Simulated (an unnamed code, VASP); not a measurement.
# Cross-check of SnS2 (Berndtite-2T) between VASP and the unnamed code, part 2 of 2

Aim: how closely do two programs agree when they are given the same cell, functional and k mesh? The cell is taken from a series of runs on this material, whose earlier steps may have relaxed, scaled, displaced or heated it; both programs get it as it stands.

VASP 6.6.1 and the unnamed code.

So far: Set-up; VASP: zone-centre phonons, PBE with D3(BJ).

## (3) the unnamed code: zone-centre phonons, PBE with D3(BJ)

Level of this step: the unnamed code beside VASP: Kohn-Sham DFT, plane waves, PBE with D3(BJ) (unnamed code).

The unnamed code runs on its PAW soft_1 files.

The same cell, functional and mesh now go to the unnamed code, which takes its cutoff from its data sets.

File input.yaml:

```yaml
crystal:
  lattice:
    - [3.6695426635, 0.0, 0.0]
    - [-1.8347713318, 3.1779171669, 0.0]
    - [0.0, 0.0, 5.8066488623]
  atoms:
    - { symbol: S, position: [0.3333333333, 0.6666666667, 0.2545807223] }
    - { symbol: S, position: [0.6666666667, 0.3333333333, 0.7454192777] }
    - { symbol: Sn, position: [0.0, 0.0, 0.0] }
kpoints:
  mp_grid: { grid: [12, 12, 8] }
hamiltonian:
  xc: pbe
  dispersion: d3bj
  pseudopotentials: { kind: paw, paw: { folder: soft_1 } }
scf:
  occupations: { method: fixed }
output:
  eigenvalues: true
phonons:
  method: dfpt
  dielectric: true
  rigid_motions: translations
```

Run with:

```bash
$ dft run input.yaml --threads 4 --pin off --max-ram 10240MiB --backend cpu --events-out ev --progress --plain --runs-dir out
```

Numbers of over 12 decimals in the logs are rounded to 6 here.

What it wrote:

```text
Engine: dft, aarch64-unknown-linux-gnu
Pseudopotentials: kind: paw
Pseudopotential: S, paw, valence charge 6, recommended cutoff 420 eV (normal), soft_1/S.paw
Pseudopotential: Sn, paw, valence charge 14, recommended cutoff 420 eV (normal), soft_1/Sn.paw
Functional definition: PBE
  parameter kappa = 0.804
  parameter beta = 0.066725
  exchange = pbe_x(kappa = kappa, mu = beta*pi^2/3)
  correlation = pbe_c(beta = beta)
Crystal: 3 atoms, lattice volume = 67.714 Å³
Basis set: ecut = 420 eV, 1327 PW (Γ), exchange–correlation on 50×50×80 points (8 copies of the dense FFT grid, shifted against one another)
Bands: 17, of which v1, the nominal top of the filled ones, is band 13 counted from 1 (12 counted from 0)
Symmetry: 12 space group operations
k-points: 320 of 1152 (irreducible under 2 space group operations, time reversal used)
Non-local potential: S, projectors of the file, l = 0: 2, l = 1: 2, l = 2: 1
Non-local potential: Sn, projectors of the file, l = 0: 2, l = 1: 2, l = 2: 2, l = 3: 1
PAW form: soft (Blöchl's): semilocal exchange-correlation on the pseudo side does not see the compensation charge
PAW one-centre angular grid: S, 110 points (default); XC on 64 Gauss nodes
PAW one-centre angular grid: Sn, 590 points (default); XC on 64 Gauss nodes
Initial density: superposition of atomic densities (chi_scale 0.1, normalization cell, long waves kept (reshape's long-wave potential 0.08 eV rms))
Initial wavefunctions: pseudopotential atomic-orbital guess
Functional: x = pbe(κ = 0.804, μ = 0.219515), c = pbe(β = 0.066725)
SCF iter   1: F=—  HF=-7830.675193 eV  |F-HF|=—  |Δ(HF+E_count)|=         —  Δρ=3.21e-2  dr2=8.03e-1  ethr=3.10e-3  ⟨swp⟩=5.0  Hψ=26791  notcnv=0  defer=601
preconditioner: auto → Resta (q_TF=auto, 2.326 Å⁻¹)  ε∞=3.0  [insulator: Δε(μ)=1.399 eV  Ē_g=16.157 eV  n_scr=22 (ndim 8)  ℏωp=23.0 eV  f_vac=0.004  ε∞_Penn≈3.0]
SCF iter   2: F=—  HF=-7830.497560 eV  |F-HF|=—  |Δ(HF+E_count)|=   1.78e-1  Δρ=1.68e-2  dr2=1.83e-1  ethr=3.09e-3  ⟨swp⟩=2.0  Hψ=8488  notcnv=0  defer=554
SCF iter   3: F=—  HF=-7830.475542 eV  |F-HF|=—  |Δ(HF+E_count)|=   2.20e-2  Δρ=3.12e-3  dr2=5.29e-3  ethr=7.03e-4  ⟨swp⟩=2.0  Hψ=7713  notcnv=0  defer=634
SCF iter   4: F=—  HF=-7830.477806 eV  |F-HF|=—  |Δ(HF+E_count)|=   2.26e-3  Δρ=8.91e-4  dr2=1.07e-3  ethr=2.03e-5  ⟨swp⟩=3.6  Hψ=11466  notcnv=0  defer=633
SCF iter   5: F=—  HF=-7830.477526 eV  |F-HF|=—  |Δ(HF+E_count)|=   2.80e-4  Δρ=2.70e-4  dr2=8.29e-5  ethr=4.11e-6  ⟨swp⟩=3.0  Hψ=9870  notcnv=0  defer=635
SCF iter   6: F=—  HF=-7830.477595 eV  |F-HF|=—  |Δ(HF+E_count)|=   6.87e-5  Δρ=1.31e-4  dr2=2.59e-5  ethr=3.19e-7  ⟨swp⟩=2.5  Hψ=9326  notcnv=0  defer=635
SCF iter   7: F=—  HF=-7830.477590 eV  |F-HF|=—  |Δ(HF+E_count)|=   5.00e-6  Δρ=3.86e-5  dr2=1.39e-6  ethr=9.95e-8  ⟨swp⟩=2.0  Hψ=7032  notcnv=0  defer=183
SCF iter   8: F=—  HF=-7830.477589 eV  |F-HF|=—  |Δ(HF+E_count)|=   5.23e-7  Δρ=6.80e-6  dr2=3.75e-8  ethr=5.35e-9  ⟨swp⟩=3.0  Hψ=10826  notcnv=0  defer=16
SCF iter   9: F=—  HF=-7830.477589 eV  |F-HF|=—  |Δ(HF+E_count)|=   8.67e-8  Δρ=1.55e-6  dr2=2.36e-9  ethr=1.44e-10  ⟨swp⟩=3.0  Hψ=10264  notcnv=0  defer=16
SCF iter  10: F=-7830.477589 eV  HF=-7830.477589 eV  |F-HF|=1.14e-10  |Δ(HF+E_count)|=   5.62e-9  Δρ=2.52e-7  dr2=6.84e-11  ethr=1.00e-12  ⟨swp⟩=9.7  Hψ=43994  notcnv=0
SCF 1 converged in 10 iterations: F = -7830.477589 eV  dr2 = 6.84e-11
  greatest PAW one-centre occupation: 0.993 electrons in one spin orbital (limit 2), on the Sn atom at site 2 (counted from 0), in its partial waves of l = 2
DFPT response loops at Γ: preconditioner auto → Resta (q_TF=auto, 2.326 Å⁻¹)  ε∞=6.9 (no band partly filled); β = 1.00, the filter's whole step (`scf.mixing.beta` (0.50) is not read by the response loops at its default; to damp them type it under 1.00, their step now; it binds the ground state too); Broyden in place of MSR1
── the response to a field inside a basis, on 12×12×8 k-points: an SCF that follows is theirs, and a resumed run solves both again ──
Bands: 14, of which v1, the nominal top of the filled ones, is band 13 counted from 1 (12 counted from 0)
k-points: 312 of 1152 (irreducible under 4 space group operations)
Initial density: handed on by an earlier stage of this run
Initial wavefunctions: pseudopotential atomic-orbital guess (no wavefunctions were taken with the density)
Eigensolver: Dense (312 Hₖ)
SCF iter   1: F=—  HF=-7830.468386 eV  |F-HF|=—  |Δ(HF+E_count)|=         —  Δρ=1.05e-4  dr2=1.26e-6  ethr=1.00e-1
preconditioner: auto → Resta (q_TF=auto, 2.326 Å⁻¹)  ε∞=4.0  [insulator: Δε(μ)=1.253 eV  Ē_g=13.387 eV  n_scr=22 (ndim 8)  ℏωp=23.0 eV  f_vac=0.018  ε∞_Penn≈4.0]
SCF iter   2: F=—  HF=-7830.468389 eV  |F-HF|=—  |Δ(HF+E_count)|=   3.06e-6  Δρ=5.58e-5  dr2=4.02e-7  ethr=4.84e-9
SCF iter   3: F=-7830.468390 eV  HF=-7830.468390 eV  |F-HF|=7.05e-9  |Δ(HF+E_count)|=   1.26e-6  Δρ=6.12e-6  dr2=1.53e-8  ethr=1.55e-9
SCF 1 converged in 3 iterations: F = -7830.468390 eV  dr2 = 1.53e-8
DFPT response loops at Γ: mixed as the last ones told, above
SCF converged after 10 iterations
Free energy (F): -7830.477589 eV
Harris-Foulkes:  -7830.477589 eV  (|F-HF|=1.14e-10)
Internal energy: -7830.477589 eV  (E = F + TS)
E sigma→0 (E₀):  -7830.477589 eV
Fermi energy:    6.714372 eV
--- Per-component energies (eV) ---
  E_band       = -116.245917
  E_kinetic    = 379.198440
  E_local      = -1708.997735  (includes V_loc(G=0)·N_el)
  E_nonlocal   = 214.456746
  E_hartree    = 794.925910
  E_xc         = -302.475739
  E_vxc        = -244.297601  (∫ρ·V_xc dr)
  E_paw        = -5589.097481  (= ΣΔE_a)
  E_vpaw       = -346.457872  (= ΣTr[D̂ρ^β])
  E_aug_tail   = 0.000295  (compensation charges beyond the density's cutoff)
  E_ewald      = -1617.503501
  E_disp       = -0.984524  (pairwise vdW)
  E_smearing   = -0.000000  (= −TS)
  E_closure    = 0.000000  (closes the sum)
  Σ components = -7830.477589   (vs F -7830.477589, Δ=0.00e0)
--- Band table (eV; the first three rows and the last of 320) ---
  k-point 0: bands = [... 9 lower, 5.9674, 6.2049, 6.2049, 6.7090, 8.4072, 10.2116, 12.0027, 12.0027]
  k-point 1: bands = [... 9 lower, 5.9439, 6.2371, 6.2371, 6.3451, 8.6859, 10.2253, 11.9556, 11.9556]
  k-point 2: bands = [... 9 lower, 5.9020, 5.9020, 6.3001, 6.3001, 9.1544, 10.2563, 11.8464, 11.8464]
  k-point 319: bands = [... 9 lower, 3.0758, 3.8662, 6.0656, 6.2178, 9.3732, 11.8323, 12.4531, 13.2931]
--- Phonons (Γ-DFPT): 4 representative perturbations + reference, on 320 of 1152 k-points (Σ response iterations 12) ---
  k mesh reduced under 2 symmetry operations, with k and −k counted as one. Each operation leaves every solved perturbation unchanged. A smaller set is not considered because the run solves the response to a homogeneous field
  ASR residual: 1.030e-4 → 0.000e0 eV/Å²; symmetrization residual: 4.920e-6 eV/Å²
  pairwise dispersion correction: d3bj (s6 = 1.0, s8 = 0.7875, a1 = 0.4289, a2_bohr = 4.4407), with the weights of each atom's references fixed at the reference crystal's, and the forces and stress that the weights' published response gives there kept as a pressure on the atom's counted neighbours (hamiltonian.dispersion)
  ASR residual per site (eV/Å²): 8.19e-5 8.19e-5 1.03e-4
  Γ frequencies (cm⁻¹): 0.00 0.00 0.00 201.43 201.43 207.15 207.15 306.96 333.25
  ε∞ (high-frequency dielectric tensor):
        8.786881    -0.000000    -0.000000
       -0.000000     8.786881     0.000000
       -0.000000     0.000000     6.785475
  ε⁰ (static dielectric tensor: ions relaxed, cell fixed):
       19.311964     0.000000    -0.000000
        0.000000    19.311964     0.000000
       -0.000000     0.000000     7.383670
  ε⁰ − ε∞ (ionic part):
       10.525083     0.000000    -0.000000
        0.000000    10.525083     0.000000
       -0.000000     0.000000     0.598195
  softest optical mode at Γ: 201.43 cm⁻¹; the repairs (sum rule, projections) moved no ω² at Γ by more than (1.03 cm⁻¹)²
  Born effective charges Z* (e; rows j = field, columns β = displacement):
    site 0:
        -2.47321    0.00000    0.00000
         0.00000   -2.47321   -0.00000
         0.00000   -0.00000   -0.97547
    site 1:
        -2.47321    0.00000    0.00000
         0.00000   -2.47321   -0.00000
         0.00000   -0.00000   -0.97547
    site 2:
         4.94643   -0.00000   -0.00000
        -0.00000    4.94643    0.00000
        -0.00000    0.00000    1.95094
  Z* charge neutrality: 1.937e-3 e pre-enforcement
  solved inside a basis spanned on kpoints, on 12×12×8 k-points, its susceptibility summed on 20×20×12: ε∞ is read to err by 3.2e-2, Z* by 2.2e-2 e (field_mesh: kpoints solves on kpoints); Z* is corrected for what the basis lacks
  optical modes at Γ without the LO–TO term, one row a degenerate level:
      ω (cm⁻¹)  modes    IR ((D/Å)²/amu)
        201.43      2            27.1170
        207.15      2             0.0000
        306.96      1             0.0000
        333.25      1             2.1092
  optical modes at Γ + LO–TO along q̂ = [1.0000, 0.0000, 0.0000]:
      ω (cm⁻¹)  modes    IR ((D/Å)²/amu)
        201.43      1            13.5585
        207.15      2             0.0000
[...]
optical modes at Γ + LO–TO along q̂ = [0.0000, 1.0000, 0.0000]:
      ω (cm⁻¹)  modes    IR ((D/Å)²/amu)
[...]
207.15      2             0.0000
        298.63      1            13.5585
        306.96      1             0.0000
        333.25      1             2.1092
  optical modes at Γ + LO–TO along q̂ = [0.0000, 0.0000, 1.0000]:
      ω (cm⁻¹)  modes    IR ((D/Å)²/amu)
        201.43      2            27.1170
        207.15      2             0.0000
        306.96      1             0.0000
        347.63      1             2.1092
```

Elapsed: 2.2 min, on 4 threads of Arm Neoverse V2, shared host; peak memory 1.6 GiB.

Reading the cycles: dr2 is the Hartree energy of the density residual (eV), the measure of convergence; HF is the Harris–Foulkes estimate of the energy, which meets the free energy F at convergence.

## (4) Differences

Known differences besides the potentials themselves: fixed occupations in the unnamed code, narrow Gaussian smearing in VASP; the cutoff is 420 eV in the unnamed code and 500 eV in VASP; the unnamed code takes the dispersion share of the force constants at frozen C6 weights, VASP differentiates the full forces; VASP uses finite displacements, the unnamed code perturbation theory. Total energies have different zeros and are not compared.

The two programs side by side:

| quantity | unnamed code | VASP | difference |
| --- | --- | --- | --- |
| optical mode 1 to 2 (cm⁻¹) | 201.4 | 200.0 | +0.72 % |
| optical mode 3 to 4 (cm⁻¹) | 207.2 | 206.0 | +0.55 % |
| optical mode 5 (cm⁻¹) | 307.0 | 307.1 | -0.05 % |
| optical mode 6 (cm⁻¹) | 333.2 | 333.4 | -0.05 % |

Modes are paired by rising frequency, not by their patterns, so a pair may set unlike modes beside each other; they are those without the splitting of longitudinal modes.

## (5) Results

| Property | Result |
| --- | --- |
| r.m.s. difference of the optical zone-centre modes, each program's sorted by frequency (zone-centre phonons, PBE with D3(BJ)) | 1.1 cm⁻¹ |
| difference in optical mode 1 to 2 (zone-centre phonons, PBE with D3(BJ)) | +0.7 % |

**Reading.** The r.m.s. difference of the optical zone-centre modes, each program's sorted by frequency is 1.1 cm⁻¹ (zone-centre phonons, PBE with D3(BJ)). Among the rows given in per cent, the largest difference of the zone-centre phonons, PBE with D3(BJ) pair is in optical mode 1 to 2, +0.7 %. Such differences can come from data sets, numerical settings and the points named under the comparisons, not from the functional's error against experiment.

[Lines on the potential files, build, host, timing and source positions are cut from VASP's logs without a mark.]

[Logs are printed without paths, hosts, clocks, repeated set-up lines and the standing remarks that a program may print on its own settings, such as how far it seeks lower states.]

[Hosts, paths, dates, database ids (printed as entryN), source tags and the programs' standing remarks are cut or masked in the printed files.]

[VASP runs that did not converge can be left out without a line of their own.]
